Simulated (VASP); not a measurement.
# AlInCl4 (F-43m) in VASP: further runs

AlInCl4 is run at these levels: PBE; tasks: single point, relaxation of cell and atoms.

Program: VASP 6.6.1. These are calculated values, not measurements. Logs are shortened: lines on timing, memory, paths and dates and some standing lists are left out, and cuts for length are marked.

## (1) The cell of the first run

Symmetry: F-43m, No. 216, cubic system. Conventional cell: a = 8.623 Å, b = 8.623 Å, c = 8.623 Å, α = 90.00°, β = 90.00°, γ = 90.00°. Within 4.7 Å of Al (site symmetry -43m) lie 12 Cl at 3.57 Å and 4 In at 3.73 Å. Within 4.7 Å of In (site symmetry -43m) lie 12 Cl at 3.58 Å and 4 Al at 3.73 Å. Within 4.0 Å of Cl (site symmetry 3m) lie 6 Cl at 3.05 Å and 3 Al at 3.57 Å and 3 In at 3.58 Å.

The cell was built from a structure type or drawn by symmetry, and may not be a known phase.

## (2) Single point, PBE

The input, INCAR:

```
ALGO = Normal ; EDIFF = 1E-7
ENCUT = 520 ; GGA = PE
ISIF = 2 ; ISMEAR = 0
LASPH = T ; LCHARG = F
LREAL = F ; LWAVE = F
NBANDS = 31 ; NELM = 100
PREC = Accurate ; SIGMA = 0.1
```

The input, KPOINTS:

```
k-points
0
Gamma
  8 8 8
```

The input, POSCAR:

```
AlInCl4
1.0
    0.0000000000      4.3117352141      4.3117352141
    4.3117352141      0.0000000000      4.3117352141
    4.3117352141      4.3117352141      0.0000000000
Al In Cl
1 1 4
Direct
    0.0000000000      0.0000000000      0.0000000000
    0.2500000000      0.2500000000      0.2500000000
    0.1246811706      0.6251062765      0.6251062765
    0.6251062765      0.1246811706      0.6251062765
    0.6251062765      0.6251062765      0.1246811706
    0.6251062765      0.6251062765      0.6251062765
```

Potentials or basis: VASP PAW PBE potentials, release 64 (Al, In_d, Cl).

Run with:

```sh
$ cat potpaw_PBE.64/Al/POTCAR potpaw_PBE.64/In_d/POTCAR potpaw_PBE.64/Cl/POTCAR > POTCAR
$ mpirun -np 1 vasp_std > vasp.out
```

OUTCAR:

```text
EDIFF = 1E-7
   ENCUT = 520
   GGA = PE
   ISIF = 2
   ISMEAR = 0
   LASPH = T
   LREAL = F
   NELM = 100
   PREC = Accurate

 ion  position               nearest neighbor table
   1  0.000  0.000  0.000-
   2  0.250  0.250  0.250-
   3  0.125  0.625  0.625-
   4  0.625  0.125  0.625-
   5  0.625  0.625  0.125-
   6  0.625  0.625  0.625-

  LATTYP: Found a face centered cubic cell.
 ALAT       =     8.6234704282

  Lattice vectors:

 A1 = (   0.0000000000,   4.3117352141,   4.3117352141)
 A2 = (   4.3117352141,   0.0000000000,   4.3117352141)
 A3 = (   4.3117352141,   4.3117352141,   0.0000000000)

Analysis of symmetry for initial positions (statically):
=====================================================================
 Subroutine PRICEL returns:
 Original cell was already a primitive cell.

 Routine SETGRP: Setting up the symmetry group for a
 face centered cubic supercell.

 Subroutine GETGRP returns: Found 24 space group operations
 (whereof 24 operations were pure point group operations)
 out of a pool of 48 trial point group operations.

The static configuration has the point symmetry T_d .

Analysis of symmetry for dynamics (positions and initial velocities):
=====================================================================
 Subroutine PRICEL returns:
 Original cell was already a primitive cell.

 Routine SETGRP: Setting up the symmetry group for a
 face centered cubic supercell.

 Subroutine GETGRP returns: Found 24 space group operations
 (whereof 24 operations were pure point group operations)
 out of a pool of 48 trial point group operations.

The dynamic configuration has the point symmetry T_d .

 Subroutine INISYM returns: Found 24 space group operations
 (whereof 24 operations are pure point group operations),
 and found     1 'primitive' translations

----------------------------------------------------------------------------------------

                                     Primitive cell

  volume of cell :     160.3195

  direct lattice vectors                    reciprocal lattice vectors
     0.000000000  4.311735214  4.311735214    -0.115962594  0.115962594  0.115962594
     4.311735214  0.000000000  4.311735214     0.115962594 -0.115962594  0.115962594
     4.311735214  4.311735214  0.000000000     0.115962594  0.115962594 -0.115962594

  length of vectors
     6.097714417  6.097714417  6.097714417     0.200853105  0.200853105  0.200853105

  position of ions in fractional coordinates (direct lattice)
     0.000000000  0.000000000  0.000000000
     0.250000000  0.250000000  0.250000000
     0.124681171  0.625106276  0.625106276
     0.625106276  0.124681171  0.625106276
     0.625106276  0.625106276  0.124681171
     0.625106276  0.625106276  0.625106276

  ion indices of the primitive-cell ions
   primitive index   ion index
                 1           1
                 2           2
                 3           3
                 4           4
                 5           5
                 6           6

----------------------------------------------------------------------------------------

 KPOINTS: k-points

Automatic generation of k-mesh.
 Grid dimensions read from file:
 generate k-points for:    8    8    8

 Generating k-lattice:

  Cartesian coordinates                     Fractional coordinates (reciprocal lattice)
    -0.014495324  0.014495324  0.014495324     0.125000000  0.000000000  0.000000000
     0.014495324 -0.014495324  0.014495324     0.000000000  0.125000000  0.000000000
     0.014495324  0.014495324 -0.014495324     0.000000000  0.000000000  0.125000000

  Length of vectors
     0.025106638  0.025106638  0.025106638

  Shift w.r.t. Gamma in fractional coordinates (k-lattice)
     0.000000000  0.000000000  0.000000000

 Subroutine IBZKPT returns following result:
 ===========================================

 Found     29 irreducible k-points:

 Following reciprocal coordinates:
            Coordinates               Weight
  0.000000  0.000000  0.000000      1.000000
  0.125000  0.000000  0.000000      8.000000
  0.250000  0.000000  0.000000      8.000000
  0.375000  0.000000  0.000000      8.000000
  0.500000  0.000000  0.000000      4.000000
  0.125000  0.125000  0.000000      6.000000
[... 16 lines left out ...]
  0.500000  0.250000  0.125000     48.000000
 -0.375000  0.250000  0.125000     24.000000
 [... further k-points ...]
   k-points           NKPTS =     29   k-points in BZ     NKDIM =     29   number of bands    NBANDS=     31
   number of dos      NEDOS =    301   number of ions     NIONS =      6
   total plane-waves  NPLWV = 110592
   dimension x,y,z NGX =    48 NGY =   48 NGZ =   48
   dimension x,y,z NGXF=    96 NGYF=   96 NGZF=   96
   ions per type =               1   1   4
   NGX,Y,Z   is equivalent  to a cutoff of  13.09, 13.09, 13.09 a.u.
   NGXF,Y,Z  is equivalent  to a cutoff of  26.17, 26.17, 26.17 a.u.
 SYSTEM =  unknown system
   PREC   = accura    normal or accurate (medium, high low for compatibility)
   ISTART =      0    job   : 0-new  1-cont  2-samecut
   ICHARG =      2    charge: 1-file 2-atom 10-const
   ISPIN  =      1    spin polarized calculation?
   LNONCOLLINEAR =      F non collinear calculations
   LSORBIT =      F    spin-orbit coupling
   LASPH  =      T    aspherical Exc in radial PAW
   ENCUT  =  520.0 eV  38.22 Ry    6.18 a.u.  11.34 11.34 11.34*2*pi/ulx,y,z
   NELM   =    100;   NELMIN=  2; NELMDL= -5     # of ELM steps
   EDIFF  = 0.1E-06   stopping-criterion for ELM
   LREAL  =      F    real-space projection
   EDIFFG = 0.1E-05   stopping-criterion for IOM
   NSW    =      0    number of steps for IOM
   IBRION =     -1    ionic relax: 0-MD 1-quasi-New 2-CG
   NFREE  =      0    steps in history (QN), initial steepest desc. (CG)
   ISIF   =      2    stress and relaxation
   ISYM   =      2    0-nonsym 1-usesym 2-fastsym
   POTIM  = 0.5000    time-step for ionic-motion
   TEBEG  =    0.0;   TEEND  =   0.0 temperature during run
   PSTRESS=    0.0 pullay stress
   NELECT =      44.0000    total number of electrons
   NUPDOWN=      -1.0000    fix difference up-down
   EMIN   =  10.00;   EMAX   =-10.00  energy-range for DOS
   EFERMI =   0.00;   METHOD = LEGACY
   ISMEAR =     0;   SIGMA  =   0.10  broadening in eV -4-tet -1-fermi 0-gaus
   EFERMI_NEDOS =   21; number of points for ismear=-14 and -15
   IALGO  =     38    algorithm
   IMIX   =      4    mixing-type and parameters
     AMIX     =   0.40;   BMIX     =  1.00
     AMIX_MAG =   1.60;   BMIX_MAG =  1.00
  volume/ion in A,a.u.               =      26.72       180.31
  Fermi-wavevector in a.u.,A,eV,Ry     =   1.063891  2.010462 15.399934  1.131863
  Thomas-Fermi vector in A             =   2.199391
   LORBIT       =      0    0 simple, 1 ext, 2 COOP (PROOUT), +10 PAW based schemes
   GGA     = PE    functional components
   LHFCALC =     F    Hartree Fock is set to
   AEXX    =    0.0000 exact exchange contribution
   IVDW    =     0    specifies the selected vdW correction
   LEPSILON=     F    determine dielectric tensor
   LRPA    =     F    only Hartree local field effects (RPA)
 non-spin polarized calculation
 Gauss-broadening in eV      SIGMA  =   0.10
  energy-cutoff  :      520.00
  volume of cell :      160.32
 maximum number of plane-waves:      4340
 NGX is ok and might be reduce to    48
   NGX = 23   NGY = 23   NGZ = 23

 number of electron      43.9999991 magnetization

 Free energy of the ion-electron system (eV)
  ---------------------------------------------------
  ext. energy  EPLUGINS =         0.00000000
  ---------------------------------------------------
  free energy    TOTEN  =       -12.83839713 eV

  energy without entropy =      -12.78313146  energy(sigma->0) =      -12.81076429

 E-fermi :   2.1907     XC(G=0):  -8.7009

 val. band max:        2.1775542535   @ k =   0.5000   0.1250   0.0000
 cond. band min:       2.1985069311   @ k =   0.1250   0.0000   0.0000
 fundamental gap:      0.0209526776
 Fermi energy:         2.1907432130

 k-point     1 :       0.0000    0.0000    0.0000
  band No.  band energies     occupation
      1     -12.6209      2.00000
      2     -11.6158      2.00000
      3     -11.6158      2.00000
      4     -11.6158      2.00000
      5     -11.5944      2.00000
      6     -11.5944      2.00000
[... 23 lines left out ...]
     30      10.7555      0.00000
     31      10.7555      0.00000

 k-point     2 :       0.1250    0.0000    0.0000
  band No.  band energies     occupation
      1     -12.5877      2.00000
      2     -11.6173      2.00000
      3     -11.6161      2.00000
      4     -11.6161      2.00000
      5     -11.5954      2.00000
      6     -11.5954      2.00000
[... 23 lines left out ...]
     30      10.8910      0.00000
     31      10.8925      0.00000

 k-point     3 :       0.2500    0.0000    0.0000
  band No.  band energies     occupation
      1     -12.4957      2.00000
      2     -11.6242      2.00000
      3     -11.6169      2.00000
      4     -11.6169      2.00000
      5     -11.5975      2.00000
      6     -11.5975      2.00000
[... 23 lines left out ...]
     30      11.0101      0.00000
     31      11.0101      0.00000

 k-point     4 :       0.3750    0.0000    0.0000
  band No.  band energies     occupation
      1     -12.3765      2.00000
      2     -11.6528      2.00000
      3     -11.6183      2.00000
      4     -11.6183      2.00000
      5     -11.5990      2.00000
      6     -11.5990      2.00000
[... 635 lines left out ...]
     30      10.2818      0.00000
     31      11.5069      0.00000

 k-point    23 :       0.5000    0.2500    0.1250
  band No.  band energies     occupation
      1     -12.2944      2.00000
      2     -11.7354      2.00000
      3     -11.6138      2.00000
      4     -11.6059      2.00000
      5     -11.5995      2.00000
      6     -11.5929      2.00000
[... 23 lines left out ...]
     30      10.3402      0.00000
     31      10.9787      0.00000

 k-point    24 :      -0.3750    0.2500    0.1250
  band No.  band energies     occupation
      1     -12.2247      2.00000
      2     -11.7939      2.00000
      3     -11.6138      2.00000
      4     -11.6044      2.00000
      5     -11.6002      2.00000
      6     -11.5908      2.00000
[... 23 lines left out ...]
     30      10.5805      0.00000
     31      10.7093      0.00000

 [... further k-points ...]

------------------------ aborting loop because EDIFF is reached ----------------------------------------

  FORCE on cell =-STRESS in cart. coord.  units (eV):
  Direction    XX          YY          ZZ          XY          YZ          ZX
  --------------------------------------------------------------------------------------
  -------------------------------------------------------------------------------------
  Total       -0.0727569     -0.0727569     -0.0727569     -0.0000000     -0.0000000      0.0000000
  in kB       -0.7271069     -0.7271069     -0.7271069     -0.0000000     -0.0000000      0.0000000
  external PRESSURE =      -0.7271069 kB  Pullay stress =       0.0000000 kB

 VOLUME and BASIS-vectors are now :
 -----------------------------------------------------------------------------
  energy-cutoff  :      520.00
  volume of cell :      160.32
      direct lattice vectors                 reciprocal lattice vectors
     0.000000000  4.311735214  4.311735214    -0.115962594  0.115962594  0.115962594
     4.311735214  0.000000000  4.311735214     0.115962594 -0.115962594  0.115962594
     4.311735214  4.311735214  0.000000000     0.115962594  0.115962594 -0.115962594

 POSITION                                       TOTAL-FORCE (eV/Angst)
 -----------------------------------------------------------------------------------
      0.00000      0.00000      0.00000        -0.000000     -0.000000     -0.000000
      2.15587      2.15587      2.15587         0.000000     -0.000000     -0.000000
      5.39059      3.23288      3.23288         0.004464     -0.004464     -0.004464
      3.23288      5.39059      3.23288        -0.004464      0.004464     -0.004464
      3.23288      3.23288      5.39059        -0.004464     -0.004464      0.004464
      5.39059      5.39059      5.39059         0.004464      0.004464      0.004464
 -----------------------------------------------------------------------------------
    total drift:                               -0.000001     -0.000001     -0.000001

  FREE ENERGIE OF THE ION-ELECTRON SYSTEM (eV)
  ---------------------------------------------------
  free  energy   TOTEN  =       -12.8383971291 eV

  energy  without entropy=      -12.7831314589  energy(sigma->0) =      -12.81076429
```

Run time: 82 s. Hardware: 1 thread of Intel Xeon 6975P-C (Granite Rapids), shared host; peak memory 0.39 GiB.

What came out:

```
Free energy            : -12.8384 eV
Pressure               : -0.1 GPa
Largest force          : 0.008 eV/Å
Band gap on the k mesh : zero (bands 22 and 23 overlap by 0.45 eV)
```

Forces in eV/Å, atoms in the order of the input:
```
Al   0.000  0.000  0.000
In   0.000  0.000  0.000
Cl   0.004 -0.004 -0.004
Cl  -0.004  0.004 -0.004
Cl  -0.004 -0.004  0.004
Cl   0.004  0.004  0.004
```

Caveat: spin-orbit coupling is left out, which moves the levels of the heavy elements.

## (3) Relaxation of cell and atoms, PBE

This run uses another cell than the first one, of 24.18 Å³/atom.

The input, INCAR:

```
SYSTEM = AlInCl4
  PREC = Accurate
  ENCUT = 600
  EDIFF = 1E-7
  ISMEAR = 0
  SIGMA = 0.1
  LREAL = .FALSE.
  LASPH = .TRUE.
  NELM = 100
  ALGO = Normal
  ISIF = 3
  LWAVE = .FALSE.
  LCHARG = .FALSE.
  GGA = PE
  IBRION = 2
  NSW = 100
  EDIFFG = -0.01
```

The input, KPOINTS:

```
regular mesh
0
G
  8 8 8
  0 0 0
```

The input, POSCAR:

```
AlInCl4
1.0
    0.0000000000      4.1704860700      4.1704860700
    4.1704860700      0.0000000000      4.1704860700
    4.1704860700      4.1704860700      0.0000000000
Al In Cl
1 1 4
Direct
    0.0000000000      0.0000000000      0.0000000000
    0.2500000000      0.2500000000      0.2500000000
    0.1221060800      0.6259646400      0.6259646400
    0.6259646400      0.1221060800      0.6259646400
    0.6259646400      0.6259646400      0.1221060800
    0.6259646400      0.6259646400      0.6259646400
```

Potentials or basis: VASP PAW PBE potentials, release 64 (Al, In_d, Cl).

Run with:

```sh
$ cat potpaw_PBE.64/Al/POTCAR potpaw_PBE.64/In_d/POTCAR potpaw_PBE.64/Cl/POTCAR > POTCAR
$ mpirun -np 1 vasp_std > vasp.out
```

Wall time 3.6 min (1 thread of Intel Xeon 6975P-C (Granite Rapids), shared host); peak memory 0.42 GiB.

It converged, with:

```yaml
Free_energy: -12.8371 eV
Relaxed_volume: 26.67 Å³/atom
Relaxed_cell: a = 6.094 Å, b = 6.094 Å, c = 6.094 Å, α = 60.00°, β = 60.00°, γ = 60.00°
Space_group_after_relaxing_to_0.1_Å: F-43m (No. 216)
Energy_gained_by_relaxing: 19.5 meV/atom
Ionic_steps: 4
Pressure_after_relaxing: 0.0 GPa
Largest_force_after_relaxing: 0.006 eV/Å
Band_gap_on_the_k_mesh: zero (bands 22 and 23 overlap by 0.45 eV)
```

Forces on the atoms (eV/Å):
```
Al   0.000  0.000  0.000
In   0.000  0.000  0.000
Cl   0.003 -0.003 -0.003
Cl  -0.003  0.003 -0.003
Cl  -0.003 -0.003  0.003
Cl   0.003  0.003  0.003
```

Step by step:
| step | energy change (eV) | largest force (eV/Å) | pressure (GPa) | volume (Å³) |
| --- | --- | --- | --- | --- |
| 1 | 0.0000 | 0.1508 | 2.70 | 145.07 |
| 2 | -0.0993 | 0.0475 | 0.94 | 153.80 |
| 3 | -0.1169 | 0.0122 | -0.12 | 160.88 |
| 4 | -0.1173 | 0.0061 | 0.00 | 160.03 |

Final structure:
```yaml
crystal:
  lattice:
    - [0.00000, 4.30916, 4.30916]
    - [4.30916, 0.00000, 4.30916]
    - [4.30916, 4.30916, 0.00000]
  atoms:
    - { symbol: Al, position: [0.00000, 0.00000, 0.00000] }
    - { symbol: In, position: [0.25000, 0.25000, 0.25000] }
    - { symbol: Cl, position: [0.12464, 0.62512, 0.62512] }
    - { symbol: Cl, position: [0.62512, 0.12464, 0.62512] }
    - { symbol: Cl, position: [0.62512, 0.62512, 0.12464] }
    - { symbol: Cl, position: [0.62512, 0.62512, 0.62512] }
```

Levels at points of the mesh, in eV from the Fermi level:
```csv
k point,band 19,band 20,band 21,band 22,band 23,band 24,band 25,band 26
"(0.00, 0.00, 0.00)",-0.42,-0.42,0.22,0.22,0.22,1.62,1.62,1.62
"(0.50, 0.00, 0.00)",-1.75,-1.00,-0.41,0.15,0.15,2.28,2.64,2.64
"(0.50, 0.50, 0.00)",-1.69,-1.04,-1.02,0.04,0.04,2.61,2.61,3.37
```

Caveat: spin-orbit coupling is left out, which moves the levels of the heavy elements.

[end of part 1 of 2]
